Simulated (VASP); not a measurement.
# Nb: cell size against the level of theory

Aim: relax Nb at several levels and hold each cell against experiment. The levels: LDA, PBEsol, PBE, r2SCAN, PBE + D3(BJ), r2SCAN + rVV10, PBEsol + D3(BJ) and RPBE. LASPH is on for some levels and off for others; the table marks which. The start is a cell from a database of measured crystal structures.

Calculated with VASP 6.6.1; LDA; plane waves and PAW (Nb_sv), in the first sound run; inputs show where later runs differ.

**Measured values to reproduce.**

“Metal-Ceramic Beads Based on Niobium and Alumina Produced by Alginate Gelation” (2021, pmc:8509643) reports for Nb, by powder XRD, Rietveld refinement (commercial niobium raw powder with minor carbide and oxide phases): lattice constant a (a of elemental niobium) 3.3058 Å [Commercial niobium powder with minor Nb2C and NbO; possible dissolved interstitial …].

Most raw output is cut from this account.

### 1. Starting point

Before any relaxation, the start is as follows. Symmetry: Im-3m, No. 229, cubic system. The conventional cell has a = 3.301 Å, b = 3.301 Å, c = 3.301 Å, α = 90.00°, β = 90.00°, γ = 90.00°. Nearest to Nb lie 8 Nb at 2.86 Å.

As a file:

```
Nb
1.0
    -1.65061    1.65061    1.65061
     1.65061   -1.65061    1.65061
     1.65061    1.65061   -1.65061
Nb
1
Direct
  0.00000 0.00000 0.00000
```

### 2. Relaxation with LDA

Properties are meant for the cell that this level of theory prefers, so cell and atoms are relaxed first (ISIF = 3) until forces and stress are small; EDIFFG sets the threshold. LDA, the lowest rung, knows the local density alone.

The input, INCAR:

```
SYSTEM = Nb
PREC = Accurate
ENCUT = 520
EDIFF = 1E-06
NELM = 100
ISMEAR = -1
SIGMA = 0.05
LREAL = .FALSE.
ALGO = Normal
GGA = CA
NBANDS = 12
LORBIT = 11
LWAVE = .FALSE.
LCHARG = .FALSE.
KPAR = 2
IBRION = 2
NSW = 60
ISIF = 3
EDIFFG = -0.01
```

The input, POSCAR:

```
Nb
1.0
   -1.6506050000      1.6506050000      1.6506050000
    1.6506050000     -1.6506050000      1.6506050000
    1.6506050000      1.6506050000     -1.6506050000
Nb
1
Direct
    0.0000000000      0.0000000000      0.0000000000
```

The input, KPOINTS:

```
Automatic mesh
0
Gamma
9 9 9
0 0 0
```

The projector-augmented-wave data sets are Nb_sv (PBE family, release 64).

On the command line:

```console
mpirun -np 2 vasp_std
```

Wall time 14 s (2 MPI ranks of AMD EPYC 7R43, shared host); peak memory 0.21 GiB; 27 s of CPU time.

This run has no spin polarisation. Its electron count is odd, so without a moment it is a metal by construction. The k-mesh is coarse for a metal. The PAW data sets were made with PBE, though LDA sets exist; this is a small mismatch. The run keeps the 48 symmetry operations of its start, so it cannot find a distortion of lower symmetry.

Step by step:

```
step  energy less that of the first step (eV)  largest force (eV/Å)  pressure (GPa)  volume (Å³)
   1                                   0.0000                0.0000           -8.77        17.99
   2                                   0.0784                0.0000           22.83        15.54
   3                                  -0.0248                0.0000           -0.32        17.14
   4                                  -0.0249                0.0000           -0.03        17.12
```

```
conventional cell, symmetrised  before  after  change
                         a (Å)   3.301  3.247  -1.6 %
                         b (Å)   3.301  3.247  -1.6 %
                         c (Å)   3.301  3.247  -1.6 %
              volume (Å³/atom)   17.99  17.12  -4.8 %
```

Final coordinates:

```cif
data_structure
_symmetry_space_group_name_H-M 'P 1'
_symmetry_Int_Tables_number 1
_cell_length_a 2.8121
_cell_length_b 2.8121
_cell_length_c 2.8121
_cell_angle_alpha 109.471
_cell_angle_beta 109.471
_cell_angle_gamma 109.471
_cell_volume 17.12
loop_
_atom_site_label
_atom_site_type_symbol
_atom_site_fract_x
_atom_site_fract_y
_atom_site_fract_z
_atom_site_occupancy
Nb1 Nb 0.00000 0.00000 0.00000 1
```

Numbers from this step:

```yaml
electrons: 13
bands: 12
irreducible_k_points: 35
symmetry_operations: 48
free_energy_toten: -11.32 eV
energy_at_zero_smearing: -11.31 eV
fermi_energy: 11.68 eV
pressure: -0.03424 GPa
metallic: yes
scf_cycles_over_all_ionic_steps: 37
```

It ends with forces that vanish by symmetry and a pressure of -0.03 GPa. The volume lies -4.8 % from that of the database's start, which holds the thermal and zero-point expansion of its experiment. LDA is known to overbind. The conventional cell has a = 3.247 Å.

### 3. Relaxation with PBEsol

This step: PBEsol; plane waves and PAW (Nb_sv) (VASP 6.6.1).

PBEsol restores the gradient expansion of exchange and is tuned for the cells of solids.

INCAR, as its differences from that of step 2:

```diff
@@ -9,3 +9,3 @@
 ALGO = Normal
-GGA = CA
+GGA = PS
 NBANDS = 12
```

POSCAR is that of step 2.

KPOINTS is that of step 2.

On the command line:

```console
mpirun -np 2 vasp_std
```

Wall time 15 s (2 MPI ranks); peak memory 0.23 GiB.

The PAW data sets were made with PBE, which is usual practice but a small mismatch for other functionals.

Relaxation path:

```
step  energy less that of the first step (eV)  largest force (eV/Å)  pressure (GPa)  volume (Å³)
   1                                   0.0000                0.0000           -5.24        17.99
   2                                   0.0241                0.0000           11.60        16.50
   3                                  -0.0089                0.0000           -0.10        17.46
   4                                  -0.0089                0.0000            0.01        17.45
```

```
conventional cell, symmetrised  before  after  change
                         a (Å)   3.301  3.268  -1.0 %
                         b (Å)   3.301  3.268  -1.0 %
                         c (Å)   3.301  3.268  -1.0 %
              volume (Å³/atom)   17.99  17.45  -3.0 %
```

Final coordinates:

```xyz
1
Lattice="-1.6341 1.6341 1.6341 1.6341 -1.6341 1.6341 1.6341 1.6341 -1.6341" Properties=species:S:1:pos:R:3 pbc="T T T"
Nb    0.0000    0.0000    0.0000
```

Numbers from this step:

- free energy (TOTEN): -10.97 eV
- energy at zero smearing: -10.96 eV
- Fermi energy: 11.50 eV
- pressure: 0.005307 GPa

It ends at 17.45 Å³/atom, -3.0 % from the start, with 0.01 GPa left. The conventional cell has a = 3.268 Å.

### 4. Relaxation with PBE

This step: PBE; plane waves and PAW (Nb_sv) (VASP 6.6.1).

PBE, the usual starting point, adds the gradient of the density.

INCAR, as its differences from that of step 3:

```diff
@@ -9,3 +9,3 @@
 ALGO = Normal
-GGA = PS
+GGA = PE
 NBANDS = 12
```

POSCAR is that of step 3.

KPOINTS is that of step 3.

On the command line:

```console
mpirun -np 2 vasp_std
```

The job ended after 12 s (2 MPI ranks; peak memory 0.22 GiB; 22 s of CPU time).

The steps of the relaxation:

```
step  energy less that of the first step (eV)  largest force (eV/Å)  pressure (GPa)  volume (Å³)
   1                                   0.0000                0.0000            0.78        17.99
   2                                   0.0004                0.0000           -1.38        18.22
   3                                  -0.0002                0.0000           -0.01        18.07
```

```
conventional cell, symmetrised  before  after  change
                         a (Å)   3.301  3.306  +0.2 %
                         b (Å)   3.301  3.306  +0.2 %
                         c (Å)   3.301  3.306  +0.2 %
              volume (Å³/atom)   17.99  18.07  +0.5 %
```

Final coordinates:

```xyz
1
Lattice="-1.6531 1.6531 1.6531 1.6531 -1.6531 1.6531 1.6531 1.6531 -1.6531" Properties=species:S:1:pos:R:3 pbc="T T T"
Nb    0.0000    0.0000    0.0000
```

It ends at 18.07 Å³/atom, +0.5 % from the start, with -0.01 GPa left. The conventional cell has a = 3.306 Å.

### 5. Relaxation with r2SCAN

This step: r2SCAN; plane waves and PAW (Nb_sv) (VASP 6.6.1).

r2SCAN adds the kinetic-energy density, costs more than a GGA and is run with LASPH.

INCAR, as its differences from that of step 4:

```diff
@@ -9,3 +9,4 @@
 ALGO = Normal
-GGA = PE
+METAGGA = R2SCAN
+LASPH = .TRUE.
 NBANDS = 12
```

POSCAR is that of step 4.

KPOINTS is that of step 4.

On the command line:

```console
mpirun -np 2 vasp_std
```

Run time: 55 s. Hardware: 2 MPI ranks; peak memory 0.23 GiB.

Little changed from the start: no atom moved by 0.005 Å and no cell edge by 0.1 %.

It ends at 17.96 Å³/atom, -0.1 % from the start, with 0.04 GPa left. The conventional cell has a = 3.300 Å.

### 6. Relaxation with PBE + D3(BJ)

This step: PBE with D3(BJ); plane waves and PAW (Nb_sv) (VASP 6.6.1).

A dispersion term adds the long-range attraction that semilocal functionals lack. D3 with Becke-Johnson damping keeps a finite attraction at short range.

INCAR, as its differences from that of step 5:

```diff
@@ -9,4 +9,4 @@
 ALGO = Normal
-METAGGA = R2SCAN
-LASPH = .TRUE.
+GGA = PE
+IVDW = 12
 NBANDS = 12
```

POSCAR is that of step 5.

KPOINTS is that of step 5.

On the command line:

```console
mpirun -np 2 vasp_std
```

Wall time 16 s (2 MPI ranks); peak memory 0.25 GiB.

Dispersion corrections of this kind ignore metallic screening and tend to overbind metals.

It ends at 17.36 Å³/atom, -3.5 % from the start, with 0.00 GPa left. The conventional cell has a = 3.262 Å. Against plain PBE, the dispersion term moves a by -1.3 %.

### 7. Relaxation with r2SCAN + rVV10

This step: r2SCAN with rVV10; plane waves and PAW (Nb_sv) (VASP 6.6.1).

LUSE_VDW switches on a nonlocal correlation term for dispersion.

INCAR, as its differences from that of step 6:

```diff
@@ -9,4 +9,8 @@
 ALGO = Normal
-GGA = PE
-IVDW = 12
+METAGGA = R2SCAN
+LUSE_VDW = .TRUE.
+IVDW_NL = 2
+BPARAM = 11.95
+CPARAM = 0.0093
+LASPH = .TRUE.
 NBANDS = 12
```

POSCAR is that of step 6.

KPOINTS is that of step 6.

On the command line:

```console
mpirun -np 2 vasp_std
```

It took 1.7 min on 2 MPI ranks; peak memory 0.37 GiB.

It ends at 17.84 Å³/atom, -0.8 % from the start, with 0.00 GPa left. The conventional cell has a = 3.292 Å. Against plain r2SCAN, the dispersion term moves a by -0.2 %.

### 8. Relaxation with PBEsol + D3(BJ)

This step: PBEsol with D3(BJ); plane waves and PAW (Nb_sv) (VASP 6.6.1).

INCAR, as its differences from that of step 7:

```diff
@@ -9,8 +9,4 @@
 ALGO = Normal
-METAGGA = R2SCAN
-LUSE_VDW = .TRUE.
-IVDW_NL = 2
-BPARAM = 11.95
-CPARAM = 0.0093
-LASPH = .TRUE.
+GGA = PS
+IVDW = 12
 NBANDS = 12
```

POSCAR is that of step 7.

KPOINTS is that of step 7.

On the command line:

```console
mpirun -np 2 vasp_std
```

It took 17 s on 2 MPI ranks; peak memory 0.23 GiB.

It ends at 16.79 Å³/atom, -6.6 % from the start, with -0.08 GPa left. The conventional cell has a = 3.227 Å. Against plain PBEsol, the dispersion term moves a by -1.3 %.

### 9. Relaxation with RPBE

This step: RPBE; plane waves and PAW (Nb_sv) (VASP 6.6.1).

RPBE by itself binds more weakly than PBE and expands cells.

INCAR, as its differences from that of step 8:

```diff
@@ -9,4 +9,3 @@
 ALGO = Normal
-GGA = PS
-IVDW = 12
+GGA = RP
 NBANDS = 12
```

POSCAR is that of step 8.

KPOINTS is that of step 8.

On the command line:

```console
mpirun -np 2 vasp_std
```

Elapsed: 12 s, on 2 MPI ranks; peak memory 0.21 GiB.

It ends at 18.38 Å³/atom, +2.2 % from the start, with -0.06 GPa left. The conventional cell has a = 3.325 Å.

### 10. The cells as a table

This step: relaxed cells at several levels; plane waves and PAW (VASP 6.6.1).

This step runs nothing: it gathers the runs above.

Lengths are those of the conventional cell; cost is the wall time of each run, as given at its step, times its ranks, without the set-up around it; LASPH differs between rows, which moves results and costs too. Results by level, by row:

```
          level  volume (Å³/atom)  change from the start (%)  a (Å)  cost (core minutes)  LASPH
            LDA             17.12                       -4.8  3.247                0.467    off
         PBEsol             17.45                         -3  3.268                  0.5    off
            PBE             18.07                        0.5  3.306                0.387    off
         r2SCAN             17.96                       -0.1    3.3                 1.83     on
   PBE + D3(BJ)             17.36                       -3.5  3.262                 0.54    off
 r2SCAN + rVV10             17.84                       -0.8  3.292                 3.43     on
PBEsol + D3(BJ)             16.79                       -6.6  3.227                0.553    off
           RPBE             18.38                        2.2  3.325                0.413    off
```

### 11. What came out

| Item | Value |
| --- | --- |
| volume, LDA | 17.12 Å³/atom |
| volume, PBEsol | 17.45 Å³/atom |
| volume, PBE | 18.07 Å³/atom |
| volume, r2SCAN | 17.96 Å³/atom |
| volume, PBE + D3(BJ) | 17.36 Å³/atom |
| volume, r2SCAN + rVV10 | 17.84 Å³/atom |
| volume, PBEsol + D3(BJ) | 16.79 Å³/atom |
| volume, RPBE | 18.38 Å³/atom |

In words: For Nb the levels give volumes between 16.79 Å³/atom (PBEsol + D3(BJ)) and 18.38 Å³/atom (RPBE), a spread of 9.5 %, while the cost of the finished runs spans a factor of 8.9. Within 1 % of experiment on every length: PBE, r2SCAN, r2SCAN + rVV10 and RPBE. The nearest, PBE, is among the cheap ones. Thermal and zero-point expansion, often some tenths of a per cent in length, bear on this order: with the measured lengths lowered by an assumed 0.4 % the nearest becomes r2SCAN + rVV10. The costs hold the number of ionic steps as well as the price of the functional. The closing table has room for seven levels; RPBE stands in the table of levels alone. Adding D3(BJ) to PBE changes the volume by -3.9 % (a by -1.3 %). Adding rVV10 to r2SCAN changes the volume by -0.7 % (a by -0.2 %). Adding D3(BJ) to PBEsol changes the volume by -3.8 % (a by -1.3 %). Pairwise corrections of the D and TS kind ignore the screening in a metal, so they may overbind here. Within 0.02 Å all end in space group Im-3m; the runs can't lower the symmetry of the start. The k-sampling is coarse for a metal, so the Fermi level, pressures and the shape of the cell carry errors. LASPH is on for some levels and off for others, so differences between them are not the functional's alone. Each is a single relaxation on the plane waves of the start cell, so larger changes of volume carry a basis-set error that was not tested here.

Computed beside measured:

```
              quantity  measured             LDA          PBEsol             PBE          r2SCAN    PBE + D3(BJ)  r2SCAN + rVV10  PBEsol + D3(BJ)
lattice constant a (Å)    3.3058  3.247 (-1.8 %)  3.268 (-1.1 %)  3.306 (+0.0 %)  3.300 (-0.2 %)  3.262 (-1.3 %)  3.292 (-0.4 %)   3.227 (-2.4 %)
```

Measured values from pmc:8509643 (2021).

Verdict: For the lattice constant a, of the levels listed nearest comes PBE (+0.0 %, good agreement) and farthest PBEsol + D3(BJ) (-2.4 %, a clear miss). The grades are ours: good and fair within 0.7 and 1.5 % for the lattice constant a. For lattice constants the calculation has a static lattice, without zero-point motion or thermal expansion.

[Lines on the potential files, build, host, timing and source positions are cut from VASP's logs without a mark.]

[Logs are printed without paths, hosts, clocks, repeated set-up lines and the standing remarks that a program may print on its own settings, such as how far it seeks lower states.]

[Hosts, paths, dates, database ids (printed as entryN), source tags and the programs' standing remarks are cut or masked in the printed files.]

[A measured line is paired with the nearest computed mode of its activity, which favours agreement.]

[In band tables of VASP the shares of atoms and orbitals are scaled to a sum of 1 inside the atoms' spheres.]
